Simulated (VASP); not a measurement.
# Zr7NO16 (a cell with a defect) in VASP: electric field gradients with PBE

Aim: the electric field gradients of Zr7NO16 (a cell with a defect) with PBE.

All numbers are computed with VASP 6.6.1; they aren't measurements. Logs are shortened: lines on timing, memory, paths and dates and some standing lists are left out, and cuts for length are marked.

### Step 1. The cell of the first run

The cell holds a defect, 24 atoms: a = 7.170 Å, b = 7.170 Å, c = 7.170 Å, α = 60.00°, β = 60.00°, γ = 60.00°.

### Step 2. Electric field gradients, PBE, collinear spin, ferromagnetic start

Input file INCAR:

```
SYSTEM = Zr7NO16
PREC = Accurate
ENCUT = 520
EDIFF = 1E-8
ISMEAR = -1
SIGMA = 0.01
LREAL = .FALSE.
LASPH = .TRUE.
NELM = 200
ALGO = Normal
ISIF = 2
LWAVE = .FALSE.
LCHARG = .FALSE.
ISPIN = 2
MAGMOM = 1 0 0 0 0 0 0 0 0 0 0 0 0 0 0 0 0 0 0 0 0 0 0 0
LORBIT = 11
LMAXMIX = 4
GGA = PE
LEFG = .TRUE.
NBANDS = 114
GGA_COMPAT = .FALSE.
```

Input file KPOINTS:

```
regular mesh
0
G
  3 3 3
  0 0 0
```

Input file POSCAR:

```
Zr7NO16
1.0
    0.0000000000      5.0700000000      5.0700000000
    5.0700000000      0.0000000000      5.0700000000
    5.0700000000      5.0700000000      0.0000000000
N Zr O
1 7 16
Direct
    0.0000000000      0.0000000000      0.0000000000
    0.0000000000      0.0000000000      0.5000000000
    0.0000000000      0.5000000000      0.0000000000
    0.0000000000      0.5000000000      0.5000000000
    0.5000000000      0.0000000000      0.0000000000
    0.5000000000      0.0000000000      0.5000000000
    0.5000000000      0.5000000000      0.0000000000
    0.5000000000      0.5000000000      0.5000000000
    0.1250000000      0.1250000000      0.1250000000
    0.1250000000      0.1250000000      0.6250000000
    0.1250000000      0.6250000000      0.1250000000
    0.1250000000      0.6250000000      0.6250000000
    0.6250000000      0.1250000000      0.1250000000
    0.6250000000      0.1250000000      0.6250000000
    0.6250000000      0.6250000000      0.1250000000
    0.6250000000      0.6250000000      0.6250000000
    0.3750000000      0.3750000000      0.3750000000
    0.3750000000      0.3750000000      0.8750000000
    0.3750000000      0.8750000000      0.3750000000
    0.3750000000      0.8750000000      0.8750000000
    0.8750000000      0.3750000000      0.3750000000
    0.8750000000      0.3750000000      0.8750000000
    0.8750000000      0.8750000000      0.3750000000
    0.8750000000      0.8750000000      0.8750000000
```

Potentials or basis: VASP PAW PBE potentials, release 64 (N, Zr_sv, O).

The run is started by

```console
$ cat potpaw_PBE.64/N/POTCAR potpaw_PBE.64/Zr_sv/POTCAR potpaw_PBE.64/O/POTCAR > POTCAR
$ mpirun -np 1 vasp_std > vasp.out
```

OUTCAR:

```text
SYSTEM = Zr7NO16
   PREC = Accurate
   ENCUT = 520
   EDIFF = 1E-8
   ISMEAR = -1
   LREAL = .FALSE.
   LASPH = .TRUE.
   NELM = 200
   ISIF = 2
   ISPIN = 2
   LORBIT = 11
   GGA = PE

 ion  position               nearest neighbor table
   1  0.000  0.000  0.000-
   2  0.000  0.000  0.500-   9 2.20  10 2.20  12 2.20  14 2.20  19 2.20  21 2.20  23 2.20  24 2.20
                             4 3.59   6 3.59   3 3.59   5 3.59   3 3.59   4 3.59   8 3.59   5 3.59
   3  0.000  0.500  0.000-   9 2.20  11 2.20  12 2.20  15 2.20  18 2.20  21 2.20  22 2.20  24 2.20
                             4 3.59   7 3.59   2 3.59   4 3.59   8 3.59   2 3.59   5 3.59   5 3.59
   4  0.000  0.500  0.500-  10 2.20  11 2.20  12 2.20  16 2.20  17 2.20  21 2.20  22 2.20  23 2.20
                             8 3.59   2 3.59   3 3.59   3 3.59   7 3.59   2 3.59   6 3.59   6 3.59
   5  0.500  0.000  0.000-   9 2.20  13 2.20  14 2.20  15 2.20  18 2.20  19 2.20  20 2.20  24 2.20
                             6 3.59   7 3.59   2 3.59   6 3.59   8 3.59   3 3.59   7 3.59   8 3.59
   6  0.500  0.000  0.500-  10 2.20  13 2.20  14 2.20  16 2.20  17 2.20  19 2.20  20 2.20  23 2.20
                             8 3.59   2 3.59   5 3.59   5 3.59   7 3.59   4 3.59   7 3.59   8 3.59
   7  0.500  0.500  0.000-  11 2.20  13 2.20  15 2.20  16 2.20  17 2.20  18 2.20  20 2.20  22 2.20
                             8 3.59   3 3.59   5 3.59   4 3.59   6 3.59   8 3.59   5 3.59   6 3.59
   8  0.500  0.500  0.500-  12 2.20  14 2.20  15 2.20  16 2.20  17 2.20  18 2.20  19 2.20  21 2.20
                             7 3.59   4 3.59   6 3.59   3 3.59   5 3.59   7 3.59   2 3.59   5 3.59
   9  0.125  0.125  0.125-   2 2.20   3 2.20   5 2.20
  10  0.125  0.125  0.625-   2 2.20   4 2.20   6 2.20
  11  0.125  0.625  0.125-   3 2.20   4 2.20   7 2.20
  12  0.125  0.625  0.625-   2 2.20   3 2.20   4 2.20   8 2.20
  13  0.625  0.125  0.125-   5 2.20   6 2.20   7 2.20
  14  0.625  0.125  0.625-   2 2.20   5 2.20   6 2.20   8 2.20
  15  0.625  0.625  0.125-   3 2.20   5 2.20   7 2.20   8 2.20
  16  0.625  0.625  0.625-   4 2.20   6 2.20   7 2.20   8 2.20
  17  0.375  0.375  0.375-   4 2.20   6 2.20   7 2.20   8 2.20
  18  0.375  0.375  0.875-   3 2.20   5 2.20   7 2.20   8 2.20
  19  0.375  0.875  0.375-   2 2.20   5 2.20   6 2.20   8 2.20
  20  0.375  0.875  0.875-   5 2.20   6 2.20   7 2.20
  21  0.875  0.375  0.375-   2 2.20   3 2.20   4 2.20   8 2.20
  22  0.875  0.375  0.875-   3 2.20   4 2.20   7 2.20
  23  0.875  0.875  0.375-   2 2.20   4 2.20   6 2.20
  24  0.875  0.875  0.875-   2 2.20   3 2.20   5 2.20

  LATTYP: Found a face centered cubic cell.
 ALAT       =    10.1400000000

  Lattice vectors:

 A1 = (   0.0000000000,   5.0700000000,   5.0700000000)
 A2 = (   5.0700000000,   0.0000000000,   5.0700000000)
 A3 = (   5.0700000000,   5.0700000000,   0.0000000000)

Analysis of symmetry for initial positions (statically):
=====================================================================
 Subroutine PRICEL returns:
 Original cell was already a primitive cell.

 Routine SETGRP: Setting up the symmetry group for a
[... 1102 lines left out ...]
      2.53500      5.07000      2.53500         0.000000      0.000000      0.000000
[... 16 lines left out ...]
      6.33750      6.33750      8.87250         0.040463      0.040463     -0.040463
      8.87250      8.87250      8.87250        -0.040463     -0.040463     -0.040463
 -----------------------------------------------------------------------------------
    total drift:                                0.000000      0.000000     -0.000000

  FREE ENERGIE OF THE ION-ELECTRON SYSTEM (eV)
  ---------------------------------------------------
  free  energy   TOTEN  =      -209.0682204154 eV

  energy  without entropy=     -209.0639942085  energy(sigma->0) =     -209.06610731

 Electric field gradients (V/A^2)
---------------------------------------------------------------------
 ion       V_xx      V_yy      V_zz      V_xy      V_xz      V_yz
---------------------------------------------------------------------
   1      -0.000    -0.000     0.000     0.000     0.000     0.000
   2      -3.792    -3.792     7.584   -20.211    -0.000    -0.000
   3      -3.792     7.584    -3.792    -0.000   -20.211    -0.000
   4       7.584    -3.792    -3.792    -0.000    -0.000    20.211
   5       7.584    -3.792    -3.792    -0.000    -0.000   -20.211
   6      -3.792     7.584    -3.792    -0.000    20.211    -0.000
[... 16 lines left out ...]
  23      -0.000    -0.000     0.000    39.170   -39.165   -39.165
  24       0.000    -0.000     0.000    39.170    39.170    39.170
---------------------------------------------------------------------

 Electric field gradients after diagonalization (V/A^2)
 (convention: |V_zz| > |V_xx| > |V_yy|)
----------------------------------------------------------------------
 ion       V_xx      V_yy      V_zz     asymmetry (V_yy - V_xx)/ V_zz
----------------------------------------------------------------------
   1      -0.000    -0.000     0.000       0.000
   2      16.419     7.584   -24.003       0.368
   3      16.419     7.584   -24.003       0.368
   4      16.419     7.584   -24.003       0.368
   5      16.419     7.584   -24.003       0.368
   6      16.419     7.584   -24.003       0.368
[... 16 lines left out ...]
  23     -39.170   -39.164    78.334       0.000
  24     -39.170   -39.170    78.340       0.000
----------------------------------------------------------------------

           NMR quadrupolar parameters

 Cq : quadrupolar parameter    Cq=e*Q*V_zz/h
 eta: asymmetry parameters     (V_yy - V_xx)/ V_zz
 Q  : nuclear electric quadrupole moment in mb (millibarn)
----------------------------------------------------------------------
 ion       Cq(MHz)       eta       Q (mb)
----------------------------------------------------------------------
   1       0.000       0.000       1.000
   2      -0.058       0.368       1.000
   3      -0.058       0.368       1.000
   4      -0.058       0.368       1.000
   5      -0.058       0.368       1.000
   6      -0.058       0.368       1.000
[... 16 lines left out ...]
  23       0.189       0.000       1.000
  24       0.189       0.000       1.000
----------------------------------------------------------------------

 total charge

# of ion       s       p       d       tot
------------------------------------------
    1        1.460   1.626   0.000   3.086
    2        2.172   6.057   1.329   9.557
    3        2.172   6.057   1.329   9.557
    4        2.172   6.057   1.329   9.557
    5        2.172   6.057   1.329   9.557
    6        2.172   6.057   1.329   9.557
[... 16 lines left out ...]
   23        1.581   3.416   0.000   4.998
   24        1.581   3.416   0.000   4.998
--------------------------------------------------
tot         41.852  99.597   9.301 150.749

 magnetization (x)

# of ion       s       p       d       tot
------------------------------------------
    1        0.001   0.036   0.000   0.037
    2        0.000   0.000   0.003   0.004
    3        0.000   0.000   0.003   0.004
    4        0.000   0.000   0.003   0.004
    5        0.000   0.000   0.003   0.004
    6        0.000   0.000   0.003   0.004
[... 16 lines left out ...]
   23       -0.000  -0.026   0.000  -0.026
   24       -0.000  -0.026   0.000  -0.026
--------------------------------------------------
tot         -0.003  -0.263   0.020  -0.247
```

stdout:

```text
POSCAR found type information on POSCAR N ZrO
 POSCAR found :  3 types and      24 ions
 scaLAPACK will be used
 -----------------------------------------------------------------------------
|                                                                             |
|                                                                             |
|     You have a (more or less) 'large supercell' and for larger cells it     |
|     might be more efficient to use real-space projection operators.         |
|     Therefore, try LREAL= Auto in the INCAR file.                           |
|     Mind: For very accurate calculation, you might also keep the            |
|     reciprocal projection scheme (i.e. LREAL=.FALSE.).                      |
|                                                                             |
 -----------------------------------------------------------------------------

 LDA part: xc-table for (Slater+PW92), standard interpolation
 POSCAR, INCAR and KPOINTS ok, starting setup
 FFT: planning ... GRIDC
 FFT: planning ... GRID_SOFT
 FFT: planning ... GRID
 WAVECAR not read
 entering main loop
ion   1

ion   2

ion   3

ion   4

ion   5

ion   6

ion   7

ion   8

ion   9

ion  10

ion  11

ion  12

ion  13

ion  14

ion  15

ion  16

ion  17

ion  18

ion  19

ion  20

ion  21

ion  22

ion  23

ion  24
```

It took 12 min on 1 thread of Intel Xeon Platinum 8259CL at 2.50GHz (Skylake/Cascade Lake), shared host; peak memory 0.61 GiB.

Results:

```
Free energy                                           : -209.0682 eV
Pressure                                              : 4.0 GPa
Largest force                                         : 0.070 eV/Å
Net moment                                            : -0.28 μB per cell
Site moments                                          : N +0.04; Zr +0.00; O -0.03, -0.01 (each value once) μB
Largest electric field gradient by atom               : N -0.0; Zr -24.0, +0.0 (each value once); O +78.3, +14.9 (each value once) V/Å²
Valence electrons inside the program's atomic spheres : N 3.09; Zr 9.56, 9.55 (each value once); O 5.00, 5.10 (each value once)
```

Forces in eV/Å, atoms in the order of the input:
```
N    0.000  0.000  0.000
Zr   0.000  0.000  0.000
Zr   0.000  0.000  0.000
Zr   0.000  0.000  0.000
Zr   0.000  0.000  0.000
Zr   0.000  0.000  0.000
Zr   0.000  0.000  0.000
Zr   0.000  0.000  0.000
O    0.040  0.040  0.040
O   -0.040 -0.040  0.040
O   -0.040  0.040 -0.040
O    0.023 -0.023 -0.023
O    0.040 -0.040 -0.040
O   -0.023  0.023 -0.023
O   -0.023 -0.023  0.023
O    0.023  0.023  0.023
O   -0.023 -0.023 -0.023
O    0.023  0.023 -0.023
O    0.023 -0.023  0.023
O   -0.040  0.040  0.040
O   -0.023  0.023  0.023
O    0.040 -0.040  0.040
O    0.040  0.040 -0.040
O   -0.040 -0.040 -0.040
```

Levels at points of the mesh, in eV from the Fermi level:
Spin up:
```csv
k point,band 90,band 91,band 92,band 93,band 94,band 95
"(0.00, 0.00, 0.00)",-0.43,0.15,0.15,0.46,1.54,1.54
```
Spin down:
```csv
k point,band 90,band 91,band 92,band 93,band 94,band 95
"(0.00, 0.00, 0.00)",-0.46,0.12,0.12,0.40,1.56,1.56
```

Electric field gradients, principal values (V/Å²):
| atom | least | middle | greatest (by size) |
| --- | --- | --- | --- |
| 1 N | 0.000 | 0.000 | 0.000 |
| 2 Zr | 7.584 | 16.419 | -24.003 |
| 3 Zr | 7.584 | 16.419 | -24.003 |
| 4 Zr | 7.584 | 16.419 | -24.003 |
| 5 Zr | 7.584 | 16.419 | -24.003 |
| 6 Zr | 7.584 | 16.419 | -24.003 |
| 7 Zr | 7.584 | 16.419 | -24.003 |
| 8 Zr | 0.000 | 0.000 | 0.000 |
| 9 O | -39.170 | -39.170 | 78.340 |
| 10 O | -39.164 | -39.170 | 78.334 |
| 11 O | -39.164 | -39.170 | 78.334 |
| 12 O | -7.432 | -7.439 | 14.872 |
| 13 O | -39.164 | -39.170 | 78.334 |
| 14 O | -7.432 | -7.439 | 14.872 |
| 15 O | -7.432 | -7.439 | 14.872 |
| 16 O | -7.439 | -7.439 | 14.879 |
| 17 O | -7.439 | -7.439 | 14.879 |
| 18 O | -7.432 | -7.439 | 14.872 |
| 19 O | -7.432 | -7.439 | 14.872 |
| 20 O | -39.164 | -39.170 | 78.334 |
| 21 O | -7.432 | -7.439 | 14.872 |
| 22 O | -39.164 | -39.170 | 78.334 |
| 23 O | -39.164 | -39.170 | 78.334 |
| 24 O | -39.170 | -39.170 | 78.340 |

Caveat: without QUAD_EFG the Cq values of the log hold for a quadrupole moment of 1 mb, not for the nuclei.
